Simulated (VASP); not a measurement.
# How precision settings and k-mesh change a VASP run on BW

Aim: find what the precision settings and k-mesh change for BW, and what they cost. The series runs use r2SCAN. The precision settings tried: PREC = Low; PREC = Medium; PREC = Normal; PREC = Single; PREC = Accurate; LREAL = Auto; ADDGRID = .TRUE.; LASPH = .FALSE.. The k-mesh tried: 2 2 2; 3 3 3; 4 4 4; 5 5 5; 7 7 6; 9 9 9; 11 11 11; 14 14 13. The start is a computed cell from the Materials Project.

Main program and level: VASP 6.6.1; r2SCAN; plane waves and PAW (B, W).

### 1. Set-up

Symmetry: Cmcm, No. 63, orthorhombic system. The conventional cell has a = 3.162 Å, b = 8.482 Å, c = 3.095 Å, α = 90.00°, β = 90.00°, γ = 90.00°. Nearest to B lie 2 B at 1.86 Å and 7 W at 2.32 to 2.50 Å. Nearest to W lie 7 B at 2.32 to 2.50 Å. Farther neighbours are not listed.

Coordinates:

```cif
data_structure
_symmetry_space_group_name_H-M 'P 1'
_symmetry_Int_Tables_number 1
_cell_length_a 4.5262
_cell_length_b 4.5262
_cell_length_c 3.0951
_cell_angle_alpha 90.000
_cell_angle_beta 90.000
_cell_angle_gamma 139.113
_cell_volume 41.50
loop_
_atom_site_label
_atom_site_type_symbol
_atom_site_fract_x
_atom_site_fract_y
_atom_site_fract_z
_atom_site_occupancy
B1 B 0.56102 0.43898 0.25000 1
B2 B 0.43898 0.56102 0.75000 1
W3 W 0.85539 0.14461 0.25000 1
W4 W 0.14461 0.85539 0.75000 1
```

### 2. Precision settings: PREC = Low

PREC sets the FFT grids, and LREAL, ADDGRID and LASPH trade speed for accuracy. r2SCAN adds the kinetic-energy density, costs more than a GGA and is run with LASPH.

File INCAR:

```
SYSTEM = BW
PREC = Low
ENCUT = 420
EDIFF = 1E-06
NELM = 100
ISMEAR = -1
SIGMA = 0.05
LREAL = .FALSE.
ALGO = Normal
METAGGA = R2SCAN
LASPH = .TRUE.
NBANDS = 15
LORBIT = 11
LWAVE = .FALSE.
LCHARG = .FALSE.
KPAR = 4
ISIF = 2
```

File POSCAR:

```
BW
1.0
    1.5809060600     -4.2411156800      0.0000000000
    1.5809060600      4.2411156800      0.0000000000
    0.0000000000      0.0000000000      3.0951265000
B W
2 2
Direct
    0.5610218400      0.4389781600      0.2500000000
    0.4389781600      0.5610218400      0.7500000000
    0.8553852300      0.1446147700      0.2500000000
    0.1446147700      0.8553852300      0.7500000000
```

File KPOINTS:

```
Automatic mesh
0
Gamma
7 7 6
0 0 0
```

Potentials, in the order of the species: B and W (PBE family, release 64).

Command:

```bash
> mpirun -np 4 vasp_std
```

What it wrote:

```text
[banner, memory and clock lines left out]
running    4 mpi-ranks, on    1 nodes
 distrk:  each k-point on    1 cores,    4 groups
 distr:  one band on    1 cores,    1 groups

 POSCAR found type information on POSCAR B W
 POSCAR found :  2 types and       4 ions
|                                                                             |
|               ----> ADVICE to this user running VASP <----                  |
|                                                                             |
|     You enforced a specific xc type in the INCAR file but a different       |
|     [... a line on the potential file left out ...]
|     I HOPE YOU KNOW WHAT YOU ARE DOING!                                     |
|                                                                             |

 LDA part: xc-table for (None), standard interpolation
 POSCAR, INCAR and KPOINTS ok, starting setup
 FFT: planning ... GRIDC
 FFT: planning ... GRID_SOFT
 FFT: planning ... GRID
 WAVECAR not read
 entering main loop
       N       E                     dE             d eps       ncg     rms          rms(c)
DAV:   1    -0.407413962723E+02   -0.40741E+02   -0.75614E+03  1920   0.960E+02
DAV:   2    -0.118906617919E+03   -0.78165E+02   -0.73481E+02  2521   0.244E+02
DAV:   3    -0.122211915003E+03   -0.33053E+01   -0.32226E+01  2699   0.427E+01
DAV:   4    -0.122262335677E+03   -0.50421E-01   -0.50381E-01  2275   0.558E+00
DAV:   5    -0.122263378422E+03   -0.10427E-02   -0.10426E-02  2756   0.621E-01    0.374E+01
DAV:   6    -0.119104449408E+03    0.31589E+01   -0.11224E+01  2494   0.201E+01    0.166E+01
DAV:   7    -0.119097363778E+03    0.70856E-02   -0.10457E+00  2532   0.750E+00    0.707E+00
DAV:   8    -0.119088358733E+03    0.90050E-02   -0.51519E-02  2452   0.171E+00    0.496E-01
DAV:   9    -0.119088059597E+03    0.29914E-03   -0.54813E-03  2424   0.494E-01    0.166E-01
DAV:  10    -0.119088264830E+03   -0.20523E-03   -0.75857E-04  2552   0.180E-01    0.475E-02
DAV:  11    -0.119088244308E+03    0.20521E-04   -0.85691E-05  2404   0.645E-02    0.116E-02
DAV:  12    -0.119088243373E+03    0.93541E-06   -0.25169E-06  2332   0.128E-02
   1 F= -.11908824E+03 E0= -.11908106E+03  d E =-.143589E-01
```

Elapsed: 6.6 s, on 4 MPI ranks of Intel Xeon 6975P-C (Granite Rapids), shared host; peak memory 0.48 GiB; 24 s of CPU time.

Lines that name or quote the potential files are left out of all logs, and their timing lines are given in words.

OUTCAR, selected parts (step 2):

```text
ion  position               nearest neighbor table
   1  0.561  0.439  0.250-   2 1.86   2 1.86   4 2.32   4 2.32   4 2.32   4 2.32   3 2.35   3 2.35
                             3 2.50
   2  0.439  0.561  0.750-   1 1.86   1 1.86   3 2.32   3 2.32   3 2.32   3 2.32   4 2.35   4 2.35
                             4 2.50
   3  0.855  0.145  0.250-   2 2.32   2 2.32   2 2.32   2 2.32   1 2.35   1 2.35   1 2.50   4 2.84
                             4 2.84   4 2.84   4 2.84   4 2.90   4 2.90
   4  0.145  0.855  0.750-   1 2.32   1 2.32   1 2.32   1 2.32   2 2.35   2 2.35   2 2.50   3 2.84
                             3 2.84   3 2.84   3 2.84   3 2.90   3 2.90

  LATTYP: Found a base centered orthorhombic cell.
 ALAT       =     3.1618121200
 B/A-ratio  =     2.6827120139
 C/A-ratio  =     0.9789090504

 Subroutine GETGRP returns: Found  8 space group operations
 (whereof  4 operations were pure point group operations)

The static configuration has the point symmetry C_2h.
 The point group associated with its full space group is D_2h.

 Found     64 irreducible k-points:

   k-points           NKPTS =     64   k-points in BZ     NKDIM =     64   number of bands    NBANDS=     15

   dimension x,y,z NGX =    24 NGY =   24 NGZ =   16
   dimension x,y,z NGXF=    28 NGYF=   28 NGZF=   18

   ENCUT  =  420.0 eV  30.87 Ry    5.56 a.u.   7.56  7.56  5.17*2*pi/ulx,y,z

   NELECT =      18.0000    total number of electrons

 k-points in reciprocal lattice and weights: Automatic mesh
   0.00000000  0.00000000  0.00000000       0.003
   0.14285714  0.00000000  0.00000000       0.014
   0.28571429  0.00000000  0.00000000       0.014
   0.42857143  0.00000000  0.00000000       0.014
   0.14285714  0.14285714  0.00000000       0.007
   0.28571429  0.14285714  0.00000000       0.014
   0.42857143  0.14285714  0.00000000       0.014
  -0.42857143  0.14285714  0.00000000       0.014
  -0.28571429  0.14285714  0.00000000       0.014
[...]
0.42857143  0.42857143  0.50000000       0.007
  -0.42857143  0.42857143  0.50000000       0.007

 average (electrostatic) potential at core
       1 -25.5853       2 -25.5853       3 -42.5584       4 -42.5584

 E-fermi :   9.3243

 k-point     1 :       0.0000    0.0000    0.0000
  band No.  band energies     occupation
    ...
      6       4.5209      2.00000
      7       6.3672      2.00000
      8       7.8849      2.00000
      9       8.5418      2.00000
     10       9.2131      1.80466
     11      10.4085      0.00000
     12      10.5860      0.00000
     13      11.6151      0.00000
     14      13.6669      0.00000
     15      13.7060      0.00000

 k-point     2 :       0.1429    0.0000    0.0000
  band No.  band energies     occupation
    ...
      6       5.5439      2.00000
      7       6.9520      2.00000
      8       7.2107      2.00000
      9       7.6542      2.00000
     10       8.3496      2.00000
     11      10.1092      0.00000
     12      12.0455      0.00000
     13      12.6355      0.00000
     14      12.6942      0.00000
     15      14.8523      0.00000

 k-point     3 :       0.2857    0.0000    0.0000
  band No.  band energies     occupation
    ...
      6       5.5134      2.00000
      7       6.4961      2.00000
      8       7.0585      2.00000
      9       7.7626      2.00000
     10       8.5756      2.00000
     11       9.4829      0.08036
     12      11.6621      0.00000
     13      12.4951      0.00000
     14      14.2977      0.00000
     15      14.5627      0.00000

  Total       -0.6338112     -0.5925918     -0.6242095      0.0000000     -0.0000000      0.0000000
  in kB      -24.4667292    -22.8755562    -24.0960780      0.0000000     -0.0000000      0.0000000
  external PRESSURE =     -23.8127878 kB  Pullay stress =       0.0000000 kB

  energy-cutoff  :      420.00
  volume of cell :       41.50
      direct lattice vectors                 reciprocal lattice vectors
     1.580906060 -4.241115680  0.000000000     0.316274327 -0.117893507  0.000000000
     1.580906060  4.241115680  0.000000000     0.316274327  0.117893507  0.000000000
     0.000000000  0.000000000  3.095126500     0.000000000  0.000000000  0.323088572

 POSITION                                       TOTAL-FORCE (eV/Angst)
 -----------------------------------------------------------------------------------
      1.58091     -0.51760      0.77378         0.000000     -0.042408     -0.000000
      1.58091      0.51760      2.32134         0.000000      0.042408      0.000000
      1.58091     -3.01446      0.77378         0.000000      0.055078      0.000000
      1.58091      3.01446      2.32134         0.000000     -0.055078      0.000000
 -----------------------------------------------------------------------------------
    total drift:                                0.000000     -0.000000      0.000000

  FREE ENERGIE OF THE ION-ELECTRON SYSTEM (eV)
  ---------------------------------------------------
  free  energy   TOTEN  =      -119.0882433729 eV

  energy  without entropy=     -119.0738844544  energy(sigma->0) =     -119.08106391

 total charge
# of ion       s       p       d       tot
------------------------------------------
    1        0.674   1.234   0.000   1.908
    2        0.674   1.234   0.000   1.908
    3        0.570   0.779   4.422   5.770
    4        0.570   0.779   4.422   5.770
--------------------------------------------------
tot          2.488   4.026   8.843  15.357

[... 3 further parts left out ...]
```

The k-mesh is coarse for a metal. The PAW data sets were made with PBE, which is usual practice but a small mismatch for other functionals. The data set W keeps the semicore shell frozen, which is cheaper and a little less accurate.

Numbers from this step:

```
SCF cycles              : 12
electrons               : 18
bands                   : 15
irreducible k-points    : 64
symmetry operations     : 8
free energy (TOTEN)     : -119.0882 eV
energy at zero smearing : -119.0811 eV
Fermi energy            : 9.324 eV
pressure                : -2.381 GPa
metallic                : yes
```

The series starts at -29.7703 eV an atom and -2.38 GPa, after 12 cycles in 6.6 s.

### 3. Precision settings: PREC = Medium

Changes to INCAR since step 2:

```diff
@@ -1,3 +1,3 @@
 SYSTEM = BW
-PREC = Low
+PREC = Medium
 ENCUT = 420
```

POSCAR is that of step 2.

KPOINTS is that of step 2.

Command:

```bash
> mpirun -np 4 vasp_std
```

What it wrote:

```text
[banner, memory and clock lines left out]
running    4 mpi-ranks, on    1 nodes
[...]
[... a notice as in an earlier step ...]

 LDA part: xc-table for (None), standard interpolation
 POSCAR, INCAR and KPOINTS ok, starting setup
[...]
entering main loop
       N       E                     dE             d eps       ncg     rms          rms(c)
DAV:   1    -0.407469296556E+02   -0.40747E+02   -0.75614E+03  1920   0.960E+02
DAV:   2    -0.118910913983E+03   -0.78164E+02   -0.73480E+02  2521   0.244E+02
DAV:   3    -0.122215852212E+03   -0.33049E+01   -0.32222E+01  2699   0.427E+01
DAV:   4    -0.122266257268E+03   -0.50405E-01   -0.50366E-01  2275   0.558E+00
[...]
DAV:  10    -0.119088738036E+03   -0.19510E-03   -0.76278E-04  2553   0.179E-01    0.459E-02
DAV:  11    -0.119088717154E+03    0.20883E-04   -0.87937E-05  2403   0.649E-02    0.114E-02
DAV:  12    -0.119088716228E+03    0.92507E-06   -0.23884E-06  2317   0.125E-02
   1 F= -.11908872E+03 E0= -.11908154E+03  d E =-.143609E-01
```

Run time: 6.8 s. Hardware: 4 MPI ranks; peak memory 0.5 GiB.

OUTCAR, selected parts (step 3):

```text
  Total       -0.6266918     -0.6002771     -0.6062296      0.0000000      0.0000000      0.0000000
  in kB      -24.1919020    -23.1722288    -23.4020087      0.0000000      0.0000000      0.0000000
  external PRESSURE =     -23.5887132 kB  Pullay stress =       0.0000000 kB

 POSITION                                       TOTAL-FORCE (eV/Angst)
 -----------------------------------------------------------------------------------
      1.58091     -0.51760      0.77378         0.000000     -0.032952      0.000000
      1.58091      0.51760      2.32134         0.000000      0.032952     -0.000000
      1.58091     -3.01446      0.77378         0.000000      0.063349     -0.000000
      1.58091      3.01446      2.32134         0.000000     -0.063349      0.000000
 -----------------------------------------------------------------------------------
    total drift:                                0.000000     -0.000000      0.000000

  FREE ENERGIE OF THE ION-ELECTRON SYSTEM (eV)
  ---------------------------------------------------
  free  energy   TOTEN  =      -119.0887162285 eV

  energy  without entropy=     -119.0743553745  energy(sigma->0) =     -119.08153580

[... 2 parts as in an earlier step ...]

[... 1 further part left out ...]
[key lines of the parts left out:]
E-fermi :   9.3242
```

Against the first of the series the energy moves by -0.12 meV an atom and the pressure by +0.02 GPa, after 12 cycles in 6.8 s.

### 4. Precision settings: PREC = Normal

Changes to INCAR since step 3:

```diff
@@ -1,3 +1,3 @@
 SYSTEM = BW
-PREC = Medium
+PREC = Normal
 ENCUT = 420
```

POSCAR is that of step 3.

KPOINTS is that of step 3.

Command:

```bash
> mpirun -np 4 vasp_std
```

What it wrote:

```text
[... set-up lines as in an earlier step ...]
 entering main loop
       N       E                     dE             d eps       ncg     rms          rms(c)
DAV:   1    -0.407453963866E+02   -0.40745E+02   -0.75614E+03  1920   0.960E+02
DAV:   2    -0.118909636347E+03   -0.78164E+02   -0.73480E+02  2521   0.244E+02
DAV:   3    -0.122214581533E+03   -0.33049E+01   -0.32222E+01  2692   0.427E+01
DAV:   4    -0.122265067420E+03   -0.50486E-01   -0.50446E-01  2282   0.559E+00
[...]
DAV:  10    -0.119088467625E+03   -0.19587E-03   -0.76041E-04  2553   0.179E-01    0.461E-02
DAV:  11    -0.119088446812E+03    0.20813E-04   -0.87214E-05  2403   0.647E-02    0.114E-02
DAV:  12    -0.119088445883E+03    0.92967E-06   -0.23899E-06  2303   0.125E-02
   1 F= -.11908845E+03 E0= -.11908127E+03  d E =-.143608E-01
```

Run time: 7 s. Hardware: 4 MPI ranks; peak memory 0.56 GiB.

From OUTCAR (step 4):

```text
  Total       -0.6270744     -0.5985192     -0.6104168      0.0000000     -0.0000000      0.0000000
  in kB      -24.2066723    -23.1043663    -23.5636468      0.0000000     -0.0000000      0.0000000
  external PRESSURE =     -23.6248951 kB  Pullay stress =       0.0000000 kB

 POSITION                                       TOTAL-FORCE (eV/Angst)
 -----------------------------------------------------------------------------------
      1.58091     -0.51760      0.77378         0.000000     -0.034101     -0.000000
      1.58091      0.51760      2.32134         0.000000      0.034101      0.000000
      1.58091     -3.01446      0.77378         0.000000      0.060462     -0.000000
      1.58091      3.01446      2.32134         0.000000     -0.060462      0.000000
 -----------------------------------------------------------------------------------
    total drift:                                0.000000      0.000000      0.000000

  FREE ENERGIE OF THE ION-ELECTRON SYSTEM (eV)
  ---------------------------------------------------
  free  energy   TOTEN  =      -119.0884458828 eV

  energy  without entropy=     -119.0740850744  energy(sigma->0) =     -119.08126548

[... 2 parts as in an earlier step ...]

[... 1 further part left out ...]
[key lines of the parts left out:]
E-fermi :   9.3242
```

Against the first of the series the energy moves by -0.05 meV an atom and the pressure by +0.02 GPa, after 12 cycles in 7 s.

### 5. Precision settings: PREC = Single

Changes to INCAR since step 4:

```diff
@@ -1,3 +1,3 @@
 SYSTEM = BW
-PREC = Normal
+PREC = Single
 ENCUT = 420
```

POSCAR is that of step 4.

KPOINTS is that of step 4.

Command:

```bash
> mpirun -np 4 vasp_std
```

What it wrote:

```text
[... set-up lines as in an earlier step ...]
 entering main loop
       N       E                     dE             d eps       ncg     rms          rms(c)
DAV:   1    -0.407475578456E+02   -0.40748E+02   -0.75614E+03  1920   0.960E+02
DAV:   2    -0.118911089908E+03   -0.78164E+02   -0.73479E+02  2521   0.244E+02
DAV:   3    -0.122216040077E+03   -0.33050E+01   -0.32222E+01  2699   0.427E+01
DAV:   4    -0.122266448014E+03   -0.50408E-01   -0.50369E-01  2275   0.558E+00
[...]
DAV:  10    -0.119088260066E+03   -0.19941E-03   -0.76187E-04  2560   0.179E-01    0.462E-02
DAV:  11    -0.119088239298E+03    0.20768E-04   -0.86846E-05  2403   0.647E-02    0.115E-02
DAV:  12    -0.119088238355E+03    0.94348E-06   -0.23953E-06  2303   0.126E-02
   1 F= -.11908824E+03 E0= -.11908106E+03  d E =-.143606E-01
```

It took 16 s on 4 MPI ranks; peak memory 0.5 GiB.

From OUTCAR (step 5):

```text
  Total       -0.6296848     -0.5919632     -0.6083952      0.0000000      0.0000000      0.0000000
  in kB      -24.3074375    -22.8512877    -23.4856058      0.0000000      0.0000000      0.0000000
  external PRESSURE =     -23.5481103 kB  Pullay stress =       0.0000000 kB

 POSITION                                       TOTAL-FORCE (eV/Angst)
 -----------------------------------------------------------------------------------
      1.58091     -0.51760      0.77378         0.000000     -0.036387      0.000000
      1.58091      0.51760      2.32134         0.000000      0.036387      0.000000
      1.58091     -3.01446      0.77378         0.000000      0.056963     -0.000000
      1.58091      3.01446      2.32134         0.000000     -0.056963     -0.000000
 -----------------------------------------------------------------------------------
    total drift:                                0.000000     -0.000000      0.000000

  FREE ENERGIE OF THE ION-ELECTRON SYSTEM (eV)
  ---------------------------------------------------
  free  energy   TOTEN  =      -119.0882383548 eV

  energy  without entropy=     -119.0738777488  energy(sigma->0) =     -119.08105805

[... 2 parts as in an earlier step ...]

[... 1 further part left out ...]
[key lines of the parts left out:]
E-fermi :   9.3241
```

Against the first of the series the energy stays within 0.01 meV an atom; the pressure moves by +0.03 GPa, after 12 cycles in 16 s.

### 6. Precision settings: PREC = Accurate

Changes to INCAR since step 5:

```diff
@@ -1,3 +1,3 @@
 SYSTEM = BW
-PREC = Single
+PREC = Accurate
 ENCUT = 420
```

POSCAR is that of step 5.

KPOINTS is that of step 5.

Command:

```bash
> mpirun -np 4 vasp_std
```

What it wrote:

```text
[... set-up lines as in an earlier step ...]
 entering main loop
       N       E                     dE             d eps       ncg     rms          rms(c)
DAV:   1    -0.407456408192E+02   -0.40746E+02   -0.75614E+03  1920   0.960E+02
DAV:   2    -0.118909502127E+03   -0.78164E+02   -0.73480E+02  2521   0.244E+02
DAV:   3    -0.122214579437E+03   -0.33051E+01   -0.32223E+01  2699   0.427E+01
DAV:   4    -0.122264992815E+03   -0.50413E-01   -0.50374E-01  2275   0.558E+00
[...]
DAV:  10    -0.119088578319E+03   -0.19623E-03   -0.76032E-04  2553   0.179E-01    0.461E-02
DAV:  11    -0.119088557506E+03    0.20813E-04   -0.87164E-05  2403   0.647E-02    0.114E-02
DAV:  12    -0.119088556575E+03    0.93138E-06   -0.23897E-06  2303   0.125E-02
   1 F= -.11908856E+03 E0= -.11908138E+03  d E =-.143609E-01
```

The job ended after 16 s (4 MPI ranks; peak memory 0.65 GiB; 61 s of CPU time).

Parts of OUTCAR (step 6):

```text
  Total       -0.6268757     -0.5973171     -0.6100628      0.0000000      0.0000000      0.0000000
  in kB      -24.1990007    -23.0579644    -23.5499792      0.0000000      0.0000000      0.0000000
  external PRESSURE =     -23.6023148 kB  Pullay stress =       0.0000000 kB

 POSITION                                       TOTAL-FORCE (eV/Angst)
 -----------------------------------------------------------------------------------
      1.58091     -0.51760      0.77378         0.000000     -0.033681      0.000000
      1.58091      0.51760      2.32134         0.000000      0.033681      0.000000
      1.58091     -3.01446      0.77378         0.000000      0.060137      0.000000
      1.58091      3.01446      2.32134         0.000000     -0.060137      0.000000
 -----------------------------------------------------------------------------------
    total drift:                               -0.000000     -0.000000      0.000000

  FREE ENERGIE OF THE ION-ELECTRON SYSTEM (eV)
  ---------------------------------------------------
  free  energy   TOTEN  =      -119.0885565750 eV

  energy  without entropy=     -119.0741957156  energy(sigma->0) =     -119.08137615

[... 2 parts as in an earlier step ...]

[... 1 further part left out ...]
[key lines of the parts left out:]
E-fermi :   9.3242
```

Against the first of the series the energy moves by -0.08 meV an atom and the pressure by +0.02 GPa, after 12 cycles in 16 s.

[end of part 1 of 3]

[Lines on the potential files, build, host, timing and source positions are cut from VASP's logs without a mark.]

[Logs are printed without paths, hosts, clocks, repeated set-up lines and the standing remarks that a program may print on its own settings, such as how far it seeks lower states.]

[Hosts, paths, dates, database ids (printed as entryN), source tags and the programs' standing remarks are cut or masked in the printed files.]

[A measured line is paired with the nearest computed mode of its activity, which favours agreement.]

[In band tables of VASP the shares of atoms and orbitals are scaled to a sum of 1 inside the atoms' spheres.]
